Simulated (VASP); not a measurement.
# MgSi31 (a cell with a defect) in VASP: a series of runs

Aim: see how the results for MgSi31 (a cell with a defect) move with the level of theory and the settings. Levels: LDA, PBE. Tasks: single point.

Program: VASP 6.6.1. These are calculated values, not measurements. Logs are shortened: lines on timing, memory, paths and dates and some standing lists are left out, and cuts for length are marked.

## 1. The cell of the first run

The cell holds a defect, 32 atoms: a = 9.474 Å, b = 9.474 Å, c = 9.474 Å, α = 109.47°, β = 109.47°, γ = 109.47°.

## 2. Single point, LDA

INCAR reads:

```
SYSTEM = MgSi31
ALGO = Normal
EDIFF = 1E-6
ENCUT = 520
GGA = CA
GGA_COMPAT = .FALSE.
ISIF = 2
ISMEAR = -1
LASPH = .TRUE.
LCHARG = .FALSE.
LREAL = Auto
LWAVE = .FALSE.
NBANDS = 85
NELECT = 124.0
NELM = 120
PREC = Accurate
SIGMA = 0.01
```

KPOINTS reads:

```
Automatic mesh
0
Gamma
  1 1 1
  0.25 0.25 0.25
```

POSCAR reads:

```
MgSi31
1.0
   -5.4697269702      5.4697269702      5.4697269702
    5.4697269702     -5.4697269702      5.4697269702
    5.4697269702      5.4697269702     -5.4697269702
Si Mg
31 1
Direct
    0.0012615545      0.0009116228      0.2528228148
    0.0013067763      0.2537579706      0.0003273709
   -0.0043233526      0.4990503300      0.7497170528
   -0.0042032011      0.7507538968      0.4986443241
    0.2531435341      0.0036985306      0.0031099672
    0.2478929035      0.2475089713      0.7464707849
    0.2088119233      0.5002870326      0.4992875711
    0.2479326904      0.7479136036      0.2470733308
    0.4995379530     -0.0006074567      0.7531312255
    0.4979182785      0.2249595275      0.5024868260
    0.4971779044      0.5027777985      0.2221587588
    0.4994346847      0.7538754380     -0.0012280840
    0.7498489529     -0.0017835467      0.4986522011
    0.7445493822      0.2498519939      0.2494078901
    0.7495225646      0.4989765867     -0.0023952174
    0.7843182670      0.7866367491      0.7861980991
   -0.0010728076      0.0003284327      0.4996021078
   -0.0071984438      0.2435305709      0.2428435689
   -0.0008502643      0.5006504514     -0.0001705262
    0.0049845552      0.7510788057      0.7504622274
    0.2459842751     -0.0039973187      0.2465735629
    0.2454379767      0.2466708009     -0.0056940615
    0.2505989112      0.5001186747      0.7556849168
    0.2504282969      0.7566335168      0.4994526151
    0.4990648329      0.0004665871     -0.0003040181
    0.4989132257      0.2470914543      0.7542749051
    0.4988800056      0.7553809794      0.2468331781
    0.7487766356      0.0056420400      0.7493321867
    0.7510225016      0.2481194439      0.4995182830
    0.7512389556      0.5001428199      0.2482095568
    0.7485279093      0.7496918303      0.0050532274
    0.5035464054      0.5002913159      0.4987367776
```

Potentials or basis: VASP PAW LDA potentials, release 64 (Si, Mg).

Command:

```bash
$ cat potpaw_LDA.64/Si/POTCAR potpaw_LDA.64/Mg/POTCAR > POTCAR
$ mpirun -np 1 vasp_std > vasp.out
```

OUTCAR:

```text
SYSTEM = MgSi31
   EDIFF = 1E-6
   ENCUT = 520
   GGA = CA
   ISIF = 2
   ISMEAR = -1
   LASPH = .TRUE.
   LREAL = Auto
   NELECT = 124.0
   NELM = 120
   PREC = Accurate

 ion  position               nearest neighbor table
   1  0.001  0.001  0.253-  17 2.35  21 2.35  18 2.36  31 2.37
   2  0.001  0.254  0.000-  19 2.35  22 2.35  18 2.36  28 2.37
   3  0.996  0.499  0.750-  19 2.35  29 2.36  20 2.36  23 2.39
   4  0.996  0.751  0.499-  17 2.35  30 2.36  20 2.36  24 2.39
   5  0.253  0.004  0.003-  25 2.35  21 2.35  22 2.36  20 2.38
   6  0.248  0.248  0.746-  17 2.35  26 2.36  23 2.36  22 2.36
[... 24 lines left out ...]
  31  0.749  0.750  0.005-  16 2.33  12 2.35  15 2.36   1 2.37
  32  0.504  0.500  0.499-  10 2.60  11 2.61  16 2.70   7 2.79

  LATTYP: Found a body centered cubic cell.
 ALAT       =    10.9394539404

  Lattice vectors:

 A1 = (  -5.4697269702,   5.4697269702,   5.4697269702)
 A2 = (   5.4697269702,  -5.4697269702,   5.4697269702)
 A3 = (   5.4697269702,   5.4697269702,  -5.4697269702)

Analysis of symmetry for initial positions (statically):
=====================================================================
 Subroutine PRICEL returns:
 Original cell was already a primitive cell.

 Routine SETGRP: Setting up the symmetry group for a
 body centered cubic supercell.

 Subroutine GETGRP returns: Found  1 space group operations
 (whereof  1 operations were pure point group operations)
 out of a pool of 48 trial point group operations.

The static configuration has the point symmetry C_1 .

Analysis of symmetry for dynamics (positions and initial velocities):
=====================================================================
 Subroutine PRICEL returns:
 Original cell was already a primitive cell.

 Routine SETGRP: Setting up the symmetry group for a
 body centered cubic supercell.

 Subroutine GETGRP returns: Found  1 space group operations
 (whereof  1 operations were pure point group operations)
 out of a pool of 48 trial point group operations.

The dynamic configuration has the point symmetry C_1 .

 Subroutine INISYM returns: Found  1 space group operations
 (whereof  1 operations are pure point group operations),
 and found     1 'primitive' translations

----------------------------------------------------------------------------------------

                                     Primitive cell

  volume of cell :     654.5713
[... 129 lines left out ...]
   IBRION =     -1    ionic relax: 0-MD 1-quasi-New 2-CG
   NFREE  =      0    steps in history (QN), initial steepest desc. (CG)
   ISIF   =      2    stress and relaxation
   ISYM   =      2    0-nonsym 1-usesym 2-fastsym
   POTIM  = 0.5000    time-step for ionic-motion
   TEBEG  =    0.0;   TEEND  =   0.0 temperature during run
   PSTRESS=    0.0 pullay stress
   NELECT =     124.0000    total number of electrons
   NUPDOWN=      -1.0000    fix difference up-down
   EMIN   =  10.00;   EMAX   =-10.00  energy-range for DOS
   EFERMI =   0.00;   METHOD = LEGACY
   ISMEAR =    -1;   SIGMA  =   0.01  broadening in eV -4-tet -1-fermi 0-gaus
   EFERMI_NEDOS =   21; number of points for ismear=-14 and -15
   IALGO  =     38    algorithm
   IMIX   =      4    mixing-type and parameters
     AMIX     =   0.40;   BMIX     =  1.00
     AMIX_MAG =   1.60;   BMIX_MAG =  1.00
  volume/ion in A,a.u.               =      20.46       138.04
  Fermi-wavevector in a.u.,A,eV,Ry     =   0.940221  1.776759 12.027750  0.884015
  Thomas-Fermi vector in A             =   2.067611
   LORBIT       =      0    0 simple, 1 ext, 2 COOP (PROOUT), +10 PAW based schemes
   GGA     = CA    functional components
   LHFCALC =     F    Hartree Fock is set to
   AEXX    =    0.0000 exact exchange contribution
   IVDW    =     0    specifies the selected vdW correction
   LEPSILON=     F    determine dielectric tensor
   LRPA    =     F    only Hartree local field effects (RPA)
 non-spin polarized calculation
  energy-cutoff  :      520.00
  volume of cell :      654.57
 maximum number of plane-waves:     17604
 NGX is ok and might be reduce to    70
   NGX = 35   NGY = 35   NGZ = 35

 number of electron     124.0000002 magnetization

 Free energy of the ion-electron system (eV)
  ---------------------------------------------------
  ext. energy  EPLUGINS =         0.00000000
  ---------------------------------------------------
  free energy    TOTEN  =      -192.50290491 eV

  energy without entropy =     -192.47354854  energy(sigma->0) =     -192.48822672

 E-fermi :   5.5354     XC(G=0):  -9.4406

 val. band max:        5.5285157808   @ k =   0.2500   0.2500   0.2500
 cond. band min:       5.5454464893   @ k =   0.2500   0.2500   0.2500
 fundamental gap:      0.0169307085
 Fermi energy:         5.5353509194

 k-point     1 :       0.2500    0.2500    0.2500
  band No.  band energies     occupation
      1      -5.6509      2.00000
      2      -5.6333      2.00000
      3      -5.6082      2.00000
      4      -5.3226      2.00000
      5      -3.7990      2.00000
      6      -3.7652      2.00000
[... 66 lines left out ...]
     73       7.0584      0.00000
     74       7.0727      0.00000
 [bands above 74 left out]

------------------------ aborting loop because EDIFF is reached ----------------------------------------

  FORCE on cell =-STRESS in cart. coord.  units (eV):
  Direction    XX          YY          ZZ          XY          YZ          ZX
  --------------------------------------------------------------------------------------
  -------------------------------------------------------------------------------------
  Total      -26.1211363    -23.8915499    -24.2902476      0.5935781     -2.7411401      0.7985511
  in kB      -63.9360366    -58.4787352    -59.4546173      1.4528859     -6.7094185      1.9545932
  external PRESSURE =     -60.6231297 kB  Pullay stress =       0.0000000 kB

 VOLUME and BASIS-vectors are now :
 -----------------------------------------------------------------------------
  energy-cutoff  :      520.00
  volume of cell :      654.57
      direct lattice vectors                 reciprocal lattice vectors
    -5.469726970  5.469726970  5.469726970     0.000000000  0.091412241  0.091412241
     5.469726970 -5.469726970  5.469726970     0.091412241  0.000000000  0.091412241
     5.469726970  5.469726970 -5.469726970     0.091412241  0.091412241  0.000000000

 POSITION                                       TOTAL-FORCE (eV/Angst)
 -----------------------------------------------------------------------------------
      1.38096      1.38479     -1.37099         0.003712     -0.004050     -0.007083
      1.38263     -1.37905      1.39334         0.001477     -0.008415     -0.003540
      1.38434      6.81716      4.07500         0.004526      0.010135     -0.002411
      1.38713      4.06777      6.82571         0.002242     -0.001706      0.009617
     -1.34739      1.38141      1.38785        -0.000506     -0.001345      0.003628
      4.08089      4.08509     -1.37328        -0.000236      0.000815     -0.005639
[... 24 lines left out ...]
      0.03401      0.02127      8.16721         0.001256      0.003989      0.019723
      2.71015      2.74576      2.76276        -0.003151      0.005223     -0.004938
 -----------------------------------------------------------------------------------
    total drift:                               -0.001439      0.020915     -0.001418

  FREE ENERGIE OF THE ION-ELECTRON SYSTEM (eV)
  ---------------------------------------------------
  free  energy   TOTEN  =      -192.5029049055 eV

  energy  without entropy=     -192.4735485384  energy(sigma->0) =     -192.48822672
```

OSZICAR:

```text
N       E                     dE             d eps       ncg     rms          rms(c)
DAV:   1     0.285799273800E+03    0.28580E+03   -0.46745E+04   170   0.120E+03
DAV:   2    -0.165193364544E+03   -0.45099E+03   -0.42719E+03   207   0.174E+02
DAV:   3    -0.195777598476E+03   -0.30584E+02   -0.29867E+02   212   0.404E+01
[... 15 lines left out ...]
DAV:  19    -0.192502936298E+03   -0.26820E-04   -0.32693E-05   188   0.101E-02    0.546E-02
DAV:  20    -0.192502905015E+03    0.31283E-04   -0.60114E-05   172   0.110E-02    0.720E-03
DAV:  21    -0.192502906322E+03   -0.13070E-05   -0.88298E-06   188   0.476E-03    0.119E-02
DAV:  22    -0.192502904868E+03    0.14540E-05   -0.17048E-06   100   0.216E-03    0.303E-03
DAV:  23    -0.192502904905E+03   -0.37951E-07   -0.10546E-06   100   0.160E-03
   1 F= -.19250290E+03 E0= -.19248823E+03  d E =-.293564E-01
```

Wall time 2.6 min (1 thread of Intel Xeon (Emerald Rapids), shared host); peak memory 0.52 GiB.

Results:

```
Free energy   : -192.5029 eV
Largest force : 0.043 eV/Å
```

Forces on the atoms (eV/Å):
```
Si   0.004 -0.004 -0.007
Si   0.001 -0.008 -0.004
Si   0.005  0.010 -0.002
Si   0.002 -0.002  0.010
Si  -0.001 -0.001  0.004
Si   0.000  0.001 -0.006
Si   0.029 -0.017 -0.023
Si  -0.002 -0.004  0.000
Si   0.001 -0.004  0.005
Si  -0.029  0.024 -0.021
Si  -0.028 -0.017  0.029
Si   0.004  0.004 -0.006
Si   0.002 -0.001  0.003
Si  -0.002 -0.004 -0.002
Si   0.000  0.007  0.000
Si   0.023  0.015  0.022
Si  -0.003  0.002 -0.002
Si   0.010  0.004  0.001
Si  -0.003 -0.008 -0.001
Si   0.005 -0.002 -0.001
Si  -0.005  0.012 -0.008
Si  -0.003 -0.005  0.011
Si   0.003 -0.018 -0.002
Si   0.004 -0.002 -0.020
Si   0.008  0.003 -0.001
Si  -0.005  0.003 -0.002
Si  -0.011 -0.005  0.005
Si   0.001  0.020  0.002
Si  -0.004  0.004 -0.002
Si  -0.006 -0.015  0.006
Si   0.001  0.004  0.020
Mg  -0.003  0.005 -0.005
```

Caveat: the k points lie up to 0.81 Å⁻¹ apart, too coarse for converged energies, forces and pressures; the cell carries a net charge on a neutralising background, which shifts energy and pressure; the cell is charged against a uniform background, so pressure and absolute levels hang on convention.

## 3. Single point, PBE

INCAR reads:

```
PREC = Accurate ; ENCUT = 520
EDIFF = 1E-6 ; ISMEAR = -1
SIGMA = 0.01 ; LREAL = Auto
LASPH = T ; NELM = 120
ALGO = Normal ; ISIF = 2
LWAVE = F ; LCHARG = F
GGA = PE ; NBANDS = 85
NELECT = 124.0 ; GGA_COMPAT = F
```

KPOINTS is that of step 2.

POSCAR: that of step 2 with these lines changed.

```diff
@@ -2,5 +2,5 @@
 1.0
-   -5.4697269702      5.4697269702      5.4697269702
-    5.4697269702     -5.4697269702      5.4697269702
-    5.4697269702      5.4697269702     -5.4697269702
+   -5.4697269700      5.4697269700      5.4697269700
+    5.4697269700     -5.4697269700      5.4697269700
+    5.4697269700      5.4697269700     -5.4697269700
 Si Mg
```

Potentials or basis: VASP PAW PBE potentials, release 64 (Si, Mg).

Command:

```bash
$ cat potpaw_PBE.64/Si/POTCAR potpaw_PBE.64/Mg/POTCAR > POTCAR
$ mpirun -np 1 vasp_std > vasp.out
```

It took 3.2 min on 1 thread of Intel Xeon 8481C, shared host; peak memory 0.67 GiB.

The run converged. Its results:

```yaml
Free_energy: -175.8799 eV
Largest_force: 0.012 eV/Å
```

Forces on the atoms (eV/Å):
```
Si   0.003 -0.004 -0.001
Si   0.001 -0.001 -0.004
Si   0.001  0.004  0.001
Si  -0.002  0.001  0.004
Si   0.004 -0.002  0.002
Si   0.000 -0.002  0.000
Si   0.002  0.002 -0.002
Si  -0.003  0.002 -0.003
Si  -0.002 -0.001  0.002
Si   0.002  0.002  0.001
Si   0.003  0.004  0.006
Si   0.001  0.001 -0.004
Si   0.002  0.001 -0.002
Si   0.002  0.000  0.002
Si   0.000  0.002  0.002
Si  -0.002 -0.004  0.001
Si  -0.002  0.002 -0.002
Si  -0.005  0.004  0.001
Si  -0.002 -0.008 -0.001
Si  -0.008 -0.003 -0.003
Si  -0.001 -0.001 -0.002
Si   0.000  0.000 -0.002
Si  -0.001  0.002  0.001
Si   0.001  0.001 -0.001
Si   0.005  0.003 -0.001
Si   0.004  0.001  0.000
Si  -0.001 -0.002  0.004
Si  -0.004  0.000 -0.001
Si  -0.001 -0.001  0.009
Si  -0.002 -0.003  0.000
Si  -0.003  0.001  0.001
Mg   0.009  0.001 -0.008
```

Levels at points of the mesh, in eV from the Fermi level:
| k point | band 58 | band 59 | band 60 | band 61 | band 62 | band 63 | band 64 | band 65 | band 66 | band 67 |
| --- | --- | --- | --- | --- | --- | --- | --- | --- | --- | --- |
| (0.25, 0.25, 0.25) | -0.95 | -0.89 | -0.88 | -0.87 | -0.01 | 0.01 | 0.03 | 1.34 | 1.37 | 1.39 |

Caveat: the k points lie up to 0.81 Å⁻¹ apart, too coarse for converged energies, forces and pressures; the cell carries a net charge on a neutralising background, which shifts energy and pressure; the cell is charged against a uniform background, so pressure and absolute levels hang on convention.
